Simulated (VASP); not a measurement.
# CdAu (P-6m2) in VASP: further runs

The runs below take CdAu through single point, with PBEsol.

All numbers are computed with VASP 6.6.1; they aren't measurements. Logs are shortened: lines on timing, memory, paths and dates and some standing lists are left out, and cuts for length are marked.

## 1. The cell of the first run

Symmetry: P-6m2, No. 187, hexagonal system. Conventional cell: a = 3.180 Å, b = 3.180 Å, c = 4.724 Å, α = 90.00°, β = 90.00°, γ = 120.00°. Cd (site symmetry -6m2) has 6 Au at 2.99 Å and 6 Cd at 3.18 Å within 3.9 Å. Au (site symmetry -6m2) has 6 Cd at 2.99 Å and 6 Au at 3.18 Å within 3.9 Å.

## 2. Single point, PBEsol

File INCAR:

```
  PREC = Accurate
  ENCUT = 520
  EDIFF = 1E-6
  ISMEAR = 0
  SIGMA = 0.15
  LREAL = False
  LASPH = True
  NELM = 80
  ALGO = Fast
  ISIF = 2
  LWAVE = False
  LCHARG = False
  GGA = PS
  NBANDS = 18
```

File KPOINTS:

```
Automatic mesh
0
Gamma
  18 18 10
```

File POSCAR:

```
CdAu
1.0
    3.1803000000      0.0000000000      0.0000000000
   -1.5901500000      2.7542205917      0.0000000000
    0.0000000000      0.0000000000      4.7242000000
Cd Au
1 1
Direct
    0.0000000000      0.0000000000      0.0000000000
    0.3333333333      0.6666666667      0.5000000000
```

Potentials or basis: VASP PAW PBE potentials, release 64 (Cd, Au).

Launch:

```bash
$ cat potpaw_PBE.64/Cd/POTCAR potpaw_PBE.64/Au/POTCAR > POTCAR
$ mpirun -np 1 vasp_std > vasp.out
```

OUTCAR:

```text
PREC = Accurate
   ENCUT = 520
   EDIFF = 1E-6
   ISMEAR = 0
   LREAL = False
   LASPH = True
   NELM = 80
   ISIF = 2
   GGA = PS

 ion  position               nearest neighbor table
   1  0.000  0.000  0.000-   2 2.99   2 2.99   2 2.99   2 2.99   2 2.99   2 2.99
   2  0.333  0.667  0.500-   1 2.99   1 2.99   1 2.99   1 2.99   1 2.99   1 2.99

  LATTYP: Found a hexagonal cell.
 ALAT       =     3.1803000000
 C/A-ratio  =     1.4854573468

  Lattice vectors:

 A1 = (   3.1803000000,   0.0000000000,   0.0000000000)
 A2 = (  -1.5901500000,   2.7542205917,   0.0000000000)
 A3 = (   0.0000000000,   0.0000000000,   4.7242000000)

Analysis of symmetry for initial positions (statically):
=====================================================================
 Subroutine PRICEL returns:
 Original cell was already a primitive cell.

 Routine SETGRP: Setting up the symmetry group for a
 hexagonal supercell.

 Subroutine GETGRP returns: Found 12 space group operations
 (whereof 12 operations were pure point group operations)
 out of a pool of 24 trial point group operations.

The static configuration has the point symmetry D_3h.

Analysis of symmetry for dynamics (positions and initial velocities):
=====================================================================
 Subroutine PRICEL returns:
 Original cell was already a primitive cell.

 Routine SETGRP: Setting up the symmetry group for a
 hexagonal supercell.

 Subroutine GETGRP returns: Found 12 space group operations
 (whereof 12 operations were pure point group operations)
 out of a pool of 24 trial point group operations.

The dynamic configuration has the point symmetry D_3h.

 Subroutine INISYM returns: Found 12 space group operations
 (whereof 12 operations are pure point group operations),
 and found     1 'primitive' translations

----------------------------------------------------------------------------------------

                                     Primitive cell

  volume of cell :      41.3804

  direct lattice vectors                    reciprocal lattice vectors
     3.180300000  0.000000000  0.000000000     0.314435745  0.181539562  0.000000000
    -1.590150000  2.754220592  0.000000000     0.000000000  0.363079124  0.000000000
     0.000000000  0.000000000  4.724200000     0.000000000  0.000000000  0.211676051

  length of vectors
     3.180300000  3.180300000  4.724200000     0.363079124  0.363079124  0.211676051

  position of ions in fractional coordinates (direct lattice)
     0.000000000  0.000000000  0.000000000
     0.333333333  0.666666667  0.500000000

  ion indices of the primitive-cell ions
   primitive index   ion index
                 1           1
                 2           2

----------------------------------------------------------------------------------------

 KPOINTS: Automatic mesh

Automatic generation of k-mesh.
 Grid dimensions read from file:
 generate k-points for:   18   18   10

 Generating k-lattice:

  Cartesian coordinates                     Fractional coordinates (reciprocal lattice)
     0.017468653  0.010085531  0.000000000     0.055555556  0.000000000  0.000000000
     0.000000000  0.020171062  0.000000000     0.000000000  0.055555556  0.000000000
     0.000000000  0.000000000  0.021167605     0.000000000  0.000000000  0.100000000

  Length of vectors
     0.020171062  0.020171062  0.021167605

  Shift w.r.t. Gamma in fractional coordinates (k-lattice)
     0.000000000  0.000000000  0.000000000

 Subroutine IBZKPT returns following result:
 ===========================================

 Found    222 irreducible k-points:

 Following reciprocal coordinates:
            Coordinates               Weight
  0.000000  0.000000  0.000000      1.000000
  0.055556 -0.000000  0.000000      6.000000
  0.111111 -0.000000  0.000000      6.000000
  0.166667 -0.000000  0.000000      6.000000
  0.222222  0.000000  0.000000      6.000000
  0.277778 -0.000000  0.000000      6.000000
[... 16 lines left out ...]
  0.333333  0.111111  0.000000     12.000000
  0.388889  0.111111  0.000000     12.000000
 [... further k-points ...]
   k-points           NKPTS =    222   k-points in BZ     NKDIM =    222   number of bands    NBANDS=     18
   number of dos      NEDOS =    301   number of ions     NIONS =      2
   total plane-waves  NPLWV =  20736
   dimension x,y,z NGX =    24 NGY =   24 NGZ =   36
   dimension x,y,z NGXF=    48 NGYF=   48 NGZF=   72
   ions per type =               1   1
   NGX,Y,Z   is equivalent  to a cutoff of  12.55, 12.55, 12.67 a.u.
   NGXF,Y,Z  is equivalent  to a cutoff of  25.09, 25.09, 25.34 a.u.
 SYSTEM =  unknown system
   PREC   = accura    normal or accurate (medium, high low for compatibility)
   ISTART =      0    job   : 0-new  1-cont  2-samecut
   ICHARG =      2    charge: 1-file 2-atom 10-const
   ISPIN  =      1    spin polarized calculation?
   LNONCOLLINEAR =      F non collinear calculations
   LSORBIT =      F    spin-orbit coupling
   LASPH  =      T    aspherical Exc in radial PAW
   ENCUT  =  520.0 eV  38.22 Ry    6.18 a.u.   5.91  5.91  8.78*2*pi/ulx,y,z
   NELM   =     80;   NELMIN=  2; NELMDL= -5     # of ELM steps
   EDIFF  = 0.1E-05   stopping-criterion for ELM
   LREAL  =      F    real-space projection
   EDIFFG = 0.1E-04   stopping-criterion for IOM
   NSW    =      0    number of steps for IOM
   IBRION =     -1    ionic relax: 0-MD 1-quasi-New 2-CG
   NFREE  =      0    steps in history (QN), initial steepest desc. (CG)
   ISIF   =      2    stress and relaxation
   ISYM   =      2    0-nonsym 1-usesym 2-fastsym
   POTIM  = 0.5000    time-step for ionic-motion
   TEBEG  =    0.0;   TEEND  =   0.0 temperature during run
   PSTRESS=    0.0 pullay stress
   NELECT =      23.0000    total number of electrons
   NUPDOWN=      -1.0000    fix difference up-down
   EMIN   =  10.00;   EMAX   =-10.00  energy-range for DOS
   EFERMI =   0.00;   METHOD = LEGACY
   ISMEAR =     0;   SIGMA  =   0.15  broadening in eV -4-tet -1-fermi 0-gaus
   EFERMI_NEDOS =   21; number of points for ismear=-14 and -15
   IALGO  =     68    algorithm
   IMIX   =      4    mixing-type and parameters
     AMIX     =   0.40;   BMIX     =  1.00
     AMIX_MAG =   1.60;   BMIX_MAG =  1.00
  volume/ion in A,a.u.               =      20.69       139.62
  Fermi-wavevector in a.u.,A,eV,Ry     =   1.346023  2.543614 24.650728  1.811777
  Thomas-Fermi vector in A             =   2.473888
   LORBIT       =      0    0 simple, 1 ext, 2 COOP (PROOUT), +10 PAW based schemes
   GGA     = PS    functional components
   LHFCALC =     F    Hartree Fock is set to
   AEXX    =    0.0000 exact exchange contribution
   IVDW    =     0    specifies the selected vdW correction
   LEPSILON=     F    determine dielectric tensor
   LRPA    =     F    only Hartree local field effects (RPA)
 non-spin polarized calculation
 RMM-DIIS sequential band-by-band and
 Gauss-broadening in eV      SIGMA  =   0.15
  energy-cutoff  :      520.00
  volume of cell :       41.38
 maximum number of plane-waves:      1128
 NGX is ok and might be reduce to    24
   NGX = 11   NGY = 11   NGZ = 17

 number of electron      22.9999999 magnetization

 Free energy of the ion-electron system (eV)
  ---------------------------------------------------
  ext. energy  EPLUGINS =         0.00000000
  ---------------------------------------------------
  free energy    TOTEN  =        -5.20034243 eV

  energy without entropy =       -5.19220716  energy(sigma->0) =       -5.19627479

 E-fermi :   4.6961     XC(G=0): -11.5964

 val. band max:        4.6697294795   @ k =   0.3889   0.2222   0.2000
 cond. band min:       4.7079505950   @ k =   0.3889   0.2222   0.4000
 fundamental gap:      0.0382211155
 Fermi energy:         4.6961056799

 k-point     1 :       0.0000    0.0000    0.0000
  band No.  band energies     occupation
      1      -4.3223      2.00000
      2      -3.9862      2.00000
      3      -3.9862      2.00000
      4      -3.9345      2.00000
      5      -3.5817      2.00000
      6      -3.5817      2.00000
[... 10 lines left out ...]
     17      19.9559      0.00000
     18      20.1880      0.00000

 k-point     2 :       0.0556   -0.0000    0.0000
  band No.  band energies     occupation
      1      -4.3043      2.00000
      2      -4.0021      2.00000
      3      -3.9665      2.00000
      4      -3.8579      2.00000
      5      -3.6004      2.00000
      6      -3.5871      2.00000
[... 10 lines left out ...]
     17      20.0618      0.00000
     18      20.7272      0.00000

 k-point     3 :       0.1111   -0.0000    0.0000
  band No.  band energies     occupation
      1      -4.2588      2.00000
      2      -4.0358      2.00000
      3      -3.9093      2.00000
      4      -3.6538      2.00000
      5      -3.6364      2.00000
      6      -3.6025      2.00000
[... 10 lines left out ...]
     17      20.4509      0.00000
     18      20.9763      0.00000

 k-point     4 :       0.1667   -0.0000    0.0000
  band No.  band energies     occupation
      1      -4.2193      2.00000
      2      -4.0595      2.00000
      3      -3.8203      2.00000
      4      -3.7346      2.00000
      5      -3.6260      2.00000
      6      -3.2733      2.00000
[... 375 lines left out ...]
      4      -3.7472      2.00000
      5      -3.5340      2.00000
      6      -1.2955      2.00000
[... 10 lines left out ...]
     17      15.9588      0.00000
     18      18.1776      0.00000

 k-point    23 :       0.3333    0.1111    0.0000
  band No.  band energies     occupation
      1      -4.3576      2.00000
      2      -4.0948      2.00000
      3      -3.8064      2.00000
      4      -3.7737      2.00000
      5      -3.4578      2.00000
      6      -0.7236      2.00000
[... 10 lines left out ...]
     17      14.8337      0.00000
     18      17.7943      0.00000

 k-point    24 :       0.3889    0.1111    0.0000
  band No.  band energies     occupation
      1      -4.3941      2.00000
      2      -4.1375      2.00000
      3      -3.7907      2.00000
      4      -3.7592      2.00000
      5      -3.4072      2.00000
      6      -0.4213      2.00000
[... 10 lines left out ...]
     17      13.9015      0.00000
     18      17.5615      0.00000

 [... further k-points ...]

------------------------ aborting loop because EDIFF is reached ----------------------------------------

  FORCE on cell =-STRESS in cart. coord.  units (eV):
  Direction    XX          YY          ZZ          XY          YZ          ZX
  --------------------------------------------------------------------------------------
  -------------------------------------------------------------------------------------
  Total       -2.2618308     -2.2618308     -2.8511484     -0.0000000     -0.0000000      0.0000000
  in kB      -87.5740847    -87.5740847   -110.3914215     -0.0000000     -0.0000000      0.0000000
  external PRESSURE =     -95.1798636 kB  Pullay stress =       0.0000000 kB

 VOLUME and BASIS-vectors are now :
 -----------------------------------------------------------------------------
  energy-cutoff  :      520.00
  volume of cell :       41.38
      direct lattice vectors                 reciprocal lattice vectors
     3.180300000  0.000000000  0.000000000     0.314435745  0.181539562  0.000000000
    -1.590150000  2.754220592  0.000000000     0.000000000  0.363079124  0.000000000
     0.000000000  0.000000000  4.724200000     0.000000000  0.000000000  0.211676051

 POSITION                                       TOTAL-FORCE (eV/Angst)
 -----------------------------------------------------------------------------------
      0.00000      0.00000      0.00000        -0.000000      0.000000      0.000000
     -0.00000      1.83615      2.36210         0.000000      0.000000      0.000000
 -----------------------------------------------------------------------------------
    total drift:                               -0.000000      0.000000     -0.000000

  FREE ENERGIE OF THE ION-ELECTRON SYSTEM (eV)
  ---------------------------------------------------
  free  energy   TOTEN  =        -5.2003424252 eV

  energy  without entropy=       -5.1922071568  energy(sigma->0) =       -5.19627479
```

Run time: 61 s. Hardware: 1 thread of Intel Xeon Platinum 8124M at 3.00GHz (Skylake/Cascade Lake), shared host; peak memory 0.29 GiB.

Results:

* Free energy: -5.2003 eV
* Pressure: -9.5 GPa
* Band gap on the k mesh: zero (an odd number of electrons rules out a gap without spin polarisation)

Caveat: the cell stands under tension; the PAW data sets were made with another functional, which shifts forces and pressure a little; spin-orbit coupling is left out, which moves the levels of the heavy elements.

## 3. Single point, PBEsol

This run uses another cell than the first one, of 21.08 Å³/atom.

File INCAR:

```
PREC     = Accurate       # precision mode
ENCUT    = 520            # plane-wave cutoff, eV
EDIFF    = 1E-7           # SCF threshold, eV
ISMEAR   = 0              # smearing method
SIGMA    = 0.15           # smearing width, eV
LREAL    = False          # projectors in reciprocal space
LASPH    = True           # aspherical terms in the spheres
NELM     = 80             # most SCF steps
ALGO     = Fast           # electronic algorithm
ISIF     = 2              # what is computed and relaxed
LWAVE    = False          # write WAVECAR
LCHARG   = False          # write CHGCAR
GGA      = PS             # functional
NBANDS   = 18             # bands
```

KPOINTS is that of step 2.

File POSCAR:

```
CdAu
1.0
    3.1298000000      0.0000000000      0.0000000000
   -1.5649000000      2.7104863088      0.0000000000
    0.0000000000      0.0000000000      4.9697000000
Cd Au
1 1
Direct
    0.0000000000      0.0000000000      0.0000000000
    0.3333333333      0.6666666667      0.5000000000
```

Potentials or basis: VASP PAW PBE potentials, release 64 (Cd, Au).

Launch:

```bash
$ cat potpaw_PBE.64/Cd/POTCAR potpaw_PBE.64/Au/POTCAR > POTCAR
$ mpirun -np 1 vasp_std > vasp.out
```

It took 81 s on 1 thread of Intel Xeon Platinum 8124M at 3.00GHz (Skylake/Cascade Lake), shared host; peak memory 0.3 GiB.

The run converged. Its results:

```yaml
Free_energy: -5.1149 eV
Pressure: -11.1 GPa
Band_gap_on_the_k_mesh: zero (an odd number of electrons rules out a gap without spin polarisation)
```

Stress tensor (GPa, compression positive):
```
 -9.86   0.00   0.00
  0.00  -9.86   0.00
  0.00   0.00 -13.54
```

Levels at points of the mesh, in eV from the Fermi level:
```csv
k point,band 10,band 11,band 12,band 13,band 14,band 15
"(0.00, 0.00, 0.00)",-2.98,-2.98,-1.17,0.79,13.58,13.69
"(0.50, 0.00, 0.00)",-2.19,-1.74,-0.28,4.37,4.89,5.28
"(0.00, 0.00, 0.50)",-3.80,-3.00,-3.00,8.28,8.92,13.83
"(0.50, 0.00, 0.50)",-2.19,-1.10,-0.03,1.43,1.48,9.87
```

Caveat: the cell stands under tension; the PAW data sets were made with another functional, which shifts forces and pressure a little; spin-orbit coupling is left out, which moves the levels of the heavy elements.

## 4. Single point, PBEsol

This run uses another cell than the first one, of 21.23 Å³/atom.

File INCAR:

```
SYSTEM = CdAu
PREC = Accurate
ENCUT = 520
EDIFF = 1E-6
ISMEAR = 0
SIGMA = 0.15
LREAL = .False.
LASPH = .True.
NELM = 100
ALGO = Fast
ISIF = 2
LWAVE = .False.
LCHARG = .False.
GGA = PS
NBANDS = 18
```

File KPOINTS:

```
regular mesh
0
Gamma
  18 18 10
  0 0 0
```

File POSCAR:

```
CdAu
1.0
    3.1803000000      0.0000000000      0.0000000000
   -1.5901500000      2.7542205917      0.0000000000
    0.0000000000      0.0000000000      4.8470000000
Cd Au
1 1
Direct
    0.0000000000      0.0000000000      0.0000000000
    0.3333333333      0.6666666667      0.5000000000
```

Launch:

```bash
$ cat potpaw_PBE.64/Cd/POTCAR potpaw_PBE.64/Au/POTCAR > POTCAR
$ mpirun -np 1 vasp_std > vasp.out
```

Run time: 63 s. Hardware: 1 thread of Intel Xeon Platinum 8124M at 3.00GHz (Skylake/Cascade Lake), shared host; peak memory 0.3 GiB.

Results (log left out):

* Free energy: -5.1194 eV
* Pressure: -11.1 GPa
* Band gap on the k mesh: zero (an odd number of electrons rules out a gap without spin polarisation)

Stress tensor (GPa, compression positive):
```
-10.03   0.00   0.00
  0.00 -10.03   0.00
  0.00   0.00 -13.12
```

Levels at points of the mesh, in eV from the Fermi level:
| k point | band 8 | band 9 | band 10 | band 11 | band 12 | band 13 | band 14 | band 15 | band 16 | band 17 |
| --- | --- | --- | --- | --- | --- | --- | --- | --- | --- | --- |
| (0.00, 0.00, 0.00) | -3.80 | -3.80 | -3.02 | -3.02 | -0.86 | 1.30 | 13.07 | 13.07 | 13.29 | 15.22 |
| (0.50, 0.00, 0.00) | -4.18 | -3.17 | -2.27 | -1.86 | -0.42 | 4.70 | 5.04 | 5.56 | 7.26 | 8.47 |
| (0.00, 0.00, 0.50) | -4.21 | -3.73 | -3.73 | -3.05 | -3.05 | 9.10 | 9.75 | 13.54 | 13.62 | 13.62 |
| (0.50, 0.00, 0.50) | -3.42 | -3.31 | -2.26 | -1.09 | -0.06 | 1.30 | 1.51 | 9.66 | 10.43 | 11.80 |

Caveat: the cell stands under tension; the PAW data sets were made with another functional, which shifts forces and pressure a little; spin-orbit coupling is left out, which moves the levels of the heavy elements.

## 5. Summary

```tsv
cell	further INCAR settings	gap on the mesh (eV)	pressure (GPa)
a = 3.180, b = 3.180, c = 4.724 Å, angles 90.0, 90.0, 120.0°, 2 atoms	ALGO = Fast; EDIFF = 1e-06; NBANDS = 18	none	-9.5
a = 3.130, b = 3.130, c = 4.970 Å, angles 90.0, 90.0, 120.0°, 2 atoms	ALGO = Fast; EDIFF = 1e-07; NBANDS = 18	none	-11.1
a = 3.180, b = 3.180, c = 4.847 Å, angles 90.0, 90.0, 120.0°, 2 atoms	ALGO = Fast; EDIFF = 1e-06; NBANDS = 18	none	-11.1
```

Alike in all rows: task single point; level PBEsol; potentials or basis VASP PAW PBE potentials, release 64 (Cd, Au); no spin polarisation; k mesh 18 × 18 × 10; cutoff (eV) 520; smearing gaussian 0.15 eV.

Caveats: the cell stands under tension; the PAW data sets were made with another functional, which shifts forces and pressure a little; spin-orbit coupling is left out, which moves the levels of the heavy elements.

Absolute energies hang on the potentials; compare differences alone.
